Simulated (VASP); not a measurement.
YCo3B2, 6 atoms in the cell. The typed cell holds 6 atoms: a = 5.033 Å, b = 5.033 Å, c = 3.038 Å, α = 90.00°, β = 90.00°, γ = 120.00°.  The cell isn't the ideal one: atoms moved at random, drawn with an rms of 0.05 Å.

- Program: VASP 6.6.1
- Task: single point
- Functional: PBE
- Potentials or basis: VASP PAW PBE potentials, release 64 (Y_sv, Co, B)
- Cutoff: 520 eV
- k mesh: 6 × 6 × 9
- Occupations: fermi-dirac, width 0.05 eV
- Spin: collinear spin, ferromagnetic start
- Starting moments: [0.0, 2.0, 2.0, 2.0, 0.0, 0.0] μB
- Further INCAR settings: ALGO = Normal; EDIFF = 1e-07; NBANDS = 35

Potentials or basis: VASP PAW PBE potentials, release 64 (Y_sv, Co, B).

Run with:

```bash
$ cat potpaw_PBE.64/Y_sv/POTCAR potpaw_PBE.64/Co/POTCAR potpaw_PBE.64/B/POTCAR > POTCAR
$ mpirun -np 1 vasp_std > vasp.out
```

Hardware: 1 thread of Intel(R) Xeon(R) Platinum 8375C CPU @ 2.90GHz (Ice Lake), with other jobs on the host.

**Question.** How long does it take, and how much memory?

**Answer.** Wall time 49 min on 1 thread of Intel(R) Xeon(R) Platinum 8375C CPU @ 2.90GHz (Ice Lake), on a shared host, peak memory 0.67 GiB. Counts: scf iterations 36, k points 164.
